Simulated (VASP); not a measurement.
# Si in VASP: a series of runs

Runs on Si. Level: PBE. Tasks: single point.

Everything below comes from runs of VASP 6.6.1. Logs are shortened: lines on timing, memory, paths and dates and some standing lists are left out, and cuts for length are marked.

### 1 The cell of the first run

It takes space group Fd-3m (No. 227, cubic). The conventional cell has a = 5.680 Å, b = 5.680 Å, c = 5.680 Å, α = 90.00°, β = 90.00°, γ = 90.00°. Si (site symmetry -43m) has 4 Si at 2.46 Å within 3.2 Å.

### 2 Single point, PBE (volume 22.910 Å^3 an atom, c/a of the conventional cell 1.0000)

INCAR reads:

```
ALGO = Normal ; EDIFF = 1E-7
ENCUT = 520 ; GGA = PE
ISIF = 2 ; ISMEAR = 0
LASPH = T ; LCHARG = T
LELF = T ; LREAL = F
LVHAR = T ; LWAVE = F
NBANDS = 11 ; NELM = 100
PREC = Accurate ; SIGMA = 0.05
```

KPOINTS reads:

```
k-points
0
Gamma
  10 10 10
```

POSCAR reads:

```
Si
1.0
    0.0000000000      2.8401527393      2.8401527393
    2.8401527393      0.0000000000      2.8401527393
    2.8401527393      2.8401527393      0.0000000000
Si
2
Direct
    0.5000000000      0.5000000000      0.5000000000
    0.7500000000      0.7500000000      0.7500000000
```

Potentials or basis: VASP PAW PBE potentials, release 64 (Si).

Launch:

```
cat potpaw_PBE.64/Si/POTCAR > POTCAR
mpirun -np 1 vasp_std > vasp.out
```

OUTCAR:

```text
EDIFF = 1E-7
   ENCUT = 520
   GGA = PE
   ISIF = 2
   ISMEAR = 0
   LASPH = T
   LREAL = F
   NELM = 100
   PREC = Accurate

 ion  position               nearest neighbor table
   1  0.500  0.500  0.500-   2 2.46   2 2.46   2 2.46   2 2.46
   2  0.750  0.750  0.750-   1 2.46   1 2.46   1 2.46   1 2.46

  LATTYP: Found a face centered cubic cell.
 ALAT       =     5.6803054786

  Lattice vectors:

 A1 = (   0.0000000000,   2.8401527393,   2.8401527393)
 A2 = (   2.8401527393,   0.0000000000,   2.8401527393)
 A3 = (   2.8401527393,   2.8401527393,   0.0000000000)

Analysis of symmetry for initial positions (statically):
=====================================================================
 Subroutine PRICEL returns:
 Original cell was already a primitive cell.

 Routine SETGRP: Setting up the symmetry group for a
 face centered cubic supercell.

 Subroutine GETGRP returns: Found 48 space group operations
 (whereof 24 operations were pure point group operations)
 out of a pool of 48 trial point group operations.

The static configuration has the point symmetry T_d .
 The point group associated with its full space group is O_h .

Analysis of symmetry for dynamics (positions and initial velocities):
=====================================================================
 Subroutine PRICEL returns:
 Original cell was already a primitive cell.

 Routine SETGRP: Setting up the symmetry group for a
 face centered cubic supercell.

 Subroutine GETGRP returns: Found 48 space group operations
 (whereof 24 operations were pure point group operations)
 out of a pool of 48 trial point group operations.

The dynamic configuration has the point symmetry T_d .
 The point group associated with its full space group is O_h .

 Subroutine INISYM returns: Found 48 space group operations
 (whereof 24 operations are pure point group operations),
 and found     1 'primitive' translations

----------------------------------------------------------------------------------------

                                     Primitive cell

  volume of cell :      45.8200

  direct lattice vectors                    reciprocal lattice vectors
     0.000000000  2.840152739  2.840152739    -0.176046870  0.176046870  0.176046870
     2.840152739  0.000000000  2.840152739     0.176046870 -0.176046870  0.176046870
     2.840152739  2.840152739  0.000000000     0.176046870  0.176046870 -0.176046870

  length of vectors
     4.016582523  4.016582523  4.016582523     0.304922123  0.304922123  0.304922123

  position of ions in fractional coordinates (direct lattice)
     0.500000000  0.500000000  0.500000000
     0.750000000  0.750000000  0.750000000
[... 89 lines left out ...]
   NUPDOWN=      -1.0000    fix difference up-down
   EMIN   =  10.00;   EMAX   =-10.00  energy-range for DOS
   EFERMI =   0.00;   METHOD = LEGACY
   ISMEAR =     0;   SIGMA  =   0.05  broadening in eV -4-tet -1-fermi 0-gaus
   EFERMI_NEDOS =   21; number of points for ismear=-14 and -15
   IALGO  =     38    algorithm
   IMIX   =      4    mixing-type and parameters
     AMIX     =   0.40;   BMIX     =  1.00
     AMIX_MAG =   1.60;   BMIX_MAG =  1.00
  volume/ion in A,a.u.               =      22.91       154.60
  Fermi-wavevector in a.u.,A,eV,Ry     =   0.914997  1.729094 11.391070  0.837220
  Thomas-Fermi vector in A             =   2.039688
   LORBIT       =      0    0 simple, 1 ext, 2 COOP (PROOUT), +10 PAW based schemes
   GGA     = PE    functional components
   LHFCALC =     F    Hartree Fock is set to
   AEXX    =    0.0000 exact exchange contribution
   IVDW    =     0    specifies the selected vdW correction
   LEPSILON=     F    determine dielectric tensor
   LRPA    =     F    only Hartree local field effects (RPA)
 non-spin polarized calculation
 Gauss-broadening in eV      SIGMA  =   0.05
  energy-cutoff  :      520.00
  volume of cell :       45.82
 maximum number of plane-waves:      1251
 NGX is ok and might be reduce to    30
   NGX = 15   NGY = 15   NGZ = 15

 number of electron       8.0000000 magnetization

 Free energy of the ion-electron system (eV)
  ---------------------------------------------------
  ext. energy  EPLUGINS =         0.00000000
  ---------------------------------------------------
  free energy    TOTEN  =       -10.71481687 eV

  energy without entropy =      -10.71481687  energy(sigma->0) =      -10.71481687

 E-fermi :   4.7827     XC(G=0):  -8.8893

 val. band max:        4.5434802065   @ k =   0.0000   0.0000   0.0000
 cond. band min:       5.3334097782   @ k =   0.4000   0.4000   0.0000
 fundamental gap:      0.7899295717
 Fermi energy:         4.7826587153

 k-point     1 :       0.0000    0.0000    0.0000
  band No.  band energies     occupation
      1      -6.5405      2.00000
      2       4.5435      2.00000
      3       4.5435      2.00000
      4       4.5435      2.00000
      5       6.4364      0.00000
      6       7.0429      0.00000
      7       7.0429      0.00000
      8       7.0429      0.00000
      9      11.9952      0.00000
     10      12.1828      0.00000
     11      12.1828      0.00000
[... 309 lines left out ...]
 k-point    24 :       0.4000    0.3000    0.0000
  band No.  band energies     occupation
      1      -4.6251      2.00000
      2      -0.7327      2.00000
      3       2.0567      2.00000
      4       2.4075      2.00000
      5       5.7371      0.00000
      6       6.8720      0.00000
      7      10.8545      0.00000
      8      11.1110      0.00000
      9      13.9235      0.00000
     10      14.6208      0.00000
     11      15.8036      0.00000

 [... further k-points ...]

------------------------ aborting loop because EDIFF is reached ----------------------------------------

  FORCE on cell =-STRESS in cart. coord.  units (eV):
  Direction    XX          YY          ZZ          XY          YZ          ZX
  --------------------------------------------------------------------------------------
  -------------------------------------------------------------------------------------
  Total       -2.2539300     -2.2539300     -2.2539300     -0.0000000      0.0000000      0.0000000
  in kB      -78.8126472    -78.8126472    -78.8126472     -0.0000000      0.0000000      0.0000000
  external PRESSURE =     -78.8126472 kB  Pullay stress =       0.0000000 kB

 VOLUME and BASIS-vectors are now :
 -----------------------------------------------------------------------------
  energy-cutoff  :      520.00
  volume of cell :       45.82
      direct lattice vectors                 reciprocal lattice vectors
     0.000000000  2.840152739  2.840152739    -0.176046870  0.176046870  0.176046870
     2.840152739  0.000000000  2.840152739     0.176046870 -0.176046870  0.176046870
     2.840152739  2.840152739  0.000000000     0.176046870  0.176046870 -0.176046870

 POSITION                                       TOTAL-FORCE (eV/Angst)
 -----------------------------------------------------------------------------------
      2.84015      2.84015      2.84015         0.000000      0.000000      0.000000
      4.26023      4.26023      4.26023        -0.000000     -0.000000     -0.000000
 -----------------------------------------------------------------------------------
    total drift:                                0.000000     -0.000000     -0.000000

  FREE ENERGIE OF THE ION-ELECTRON SYSTEM (eV)
  ---------------------------------------------------
  free  energy   TOTEN  =       -10.7148168686 eV

  energy  without entropy=      -10.7148168686  energy(sigma->0) =      -10.71481687
```

OSZICAR:

```text
N       E                     dE             d eps       ncg     rms          rms(c)
DAV:   1     0.867871224003E+01    0.86787E+01   -0.31743E+03  1034   0.577E+02
DAV:   2    -0.101940471359E+02   -0.18873E+02   -0.18068E+02  1349   0.850E+01
DAV:   3    -0.108219786729E+02   -0.62793E+00   -0.62612E+00  1342   0.137E+01
DAV:   4    -0.108272109345E+02   -0.52323E-02   -0.52317E-02  1227   0.154E+00
DAV:   5    -0.108272693269E+02   -0.58392E-04   -0.58392E-04  1294   0.150E-01    0.409E+00
DAV:   6    -0.107518887706E+02    0.75381E-01   -0.37183E-02  1200   0.807E-01    0.247E+00
DAV:   7    -0.107131763476E+02    0.38712E-01   -0.82249E-02  1200   0.130E+00    0.139E-01
DAV:   8    -0.107145572898E+02   -0.13809E-02   -0.43581E-03  1181   0.339E-01    0.705E-02
DAV:   9    -0.107147976320E+02   -0.24034E-03   -0.26056E-04  1271   0.923E-02    0.464E-02
DAV:  10    -0.107148154994E+02   -0.17867E-04   -0.16577E-05  1256   0.239E-02    0.364E-03
DAV:  11    -0.107148166854E+02   -0.11860E-05   -0.18274E-06  1236   0.690E-03    0.291E-03
DAV:  12    -0.107148168068E+02   -0.12140E-06   -0.47339E-07  1187   0.418E-03    0.152E-03
DAV:  13    -0.107148168686E+02   -0.61718E-07   -0.41733E-09   750   0.445E-04
   1 F= -.10714817E+02 E0= -.10714817E+02  d E =-.976678E-14
```

stdout:

```text
POSCAR found type information on POSCAR Si
 POSCAR found :  1 types and       2 ions
 scaLAPACK will be used
 LDA part: xc-table for (Slater+PW92), standard interpolation
 POSCAR, INCAR and KPOINTS ok, starting setup
 FFT: planning ... GRIDC
 FFT: planning ... GRID_SOFT
 FFT: planning ... GRID
 WAVECAR not read
 entering main loop
```

Wall time 22 s (1 thread of Intel Xeon 6975P-C, shared host); peak memory 0.16 GiB.

Results:

| Property | Result |
| --- | --- |
| Free energy | -10.7148 eV |
| Pressure | -7.9 GPa |
| Band gap on the k mesh | 0.79 eV, indirect (least direct gap 1.89 eV) |

Levels at points of the mesh, in eV from the valence-band top:
```
           k point  band 2  band 3  band 4  band 5  band 6  band 7
(0.00, 0.00, 0.00)    0.00    0.00    0.00    1.89    2.50    2.50
(0.50, 0.00, 0.00)   -6.39   -1.08   -1.08    1.07    3.37    3.37
(0.50, 0.50, 0.00)   -7.41   -2.51   -2.51    0.94    0.94    8.99
```

### 3 Single point, PBE (volume 22.420 Å^3 an atom, c/a of the conventional cell 1.0000)

INCAR reads:

```
SYSTEM = Si
PREC     = Accurate       ! precision mode
ENCUT    = 520            ! plane-wave cutoff, eV
EDIFF    = 1E-7           ! SCF threshold, eV
ISMEAR   = 0              ! smearing method
SIGMA    = 0.05           ! smearing width, eV
LREAL    = .FALSE.        ! projectors in reciprocal space
LASPH    = .TRUE.         ! aspherical terms in the spheres
NELM     = 80             ! most SCF steps
ALGO     = Normal         ! electronic algorithm
ISIF     = 2              ! what is computed and relaxed
LWAVE    = .FALSE.        ! write WAVECAR
LCHARG   = .TRUE.         ! write CHGCAR
GGA      = PE             ! functional
LELF     = .TRUE.         ! ELF
LVHAR    = .TRUE.       
NBANDS   = 11             ! bands
```

KPOINTS reads:

```
Automatic mesh
0
G
  10 10 10
  0 0 0
```

POSCAR reads:

```
Si
1.0
    0.0000000000      2.8197582074      2.8197582074
    2.8197582074      0.0000000000      2.8197582074
    2.8197582074      2.8197582074      0.0000000000
Si
2
Direct
    0.5000000000      0.5000000000      0.5000000000
    0.7500000000      0.7500000000      0.7500000000
```

Potentials or basis: VASP PAW PBE potentials, release 64 (Si).

Launch:

```
cat potpaw_PBE.64/Si/POTCAR > POTCAR
mpirun -np 1 vasp_std > vasp.out
```

Wall time 21 s (1 thread of Intel Xeon 6975P-C, shared host); peak memory 0.16 GiB.

It converged, with:

- Free energy: -10.7595 eV
- Pressure: -6.7 GPa
- Band gap on the k mesh: 0.76 eV, indirect (least direct gap 2.12 eV)

Levels at points of the mesh, in eV from the valence-band top:
```
           k point  band 2  band 3  band 4  band 5  band 6  band 7
(0.00, 0.00, 0.00)    0.00    0.00    0.00    2.12    2.51    2.51
(0.50, 0.00, 0.00)   -6.48   -1.10   -1.10    1.15    3.37    3.37
(0.50, 0.50, 0.00)   -7.47   -2.56   -2.56    0.91    0.91    9.17
```

 A k mesh can miss the band edges.

(Continued in part 2 of 2.)
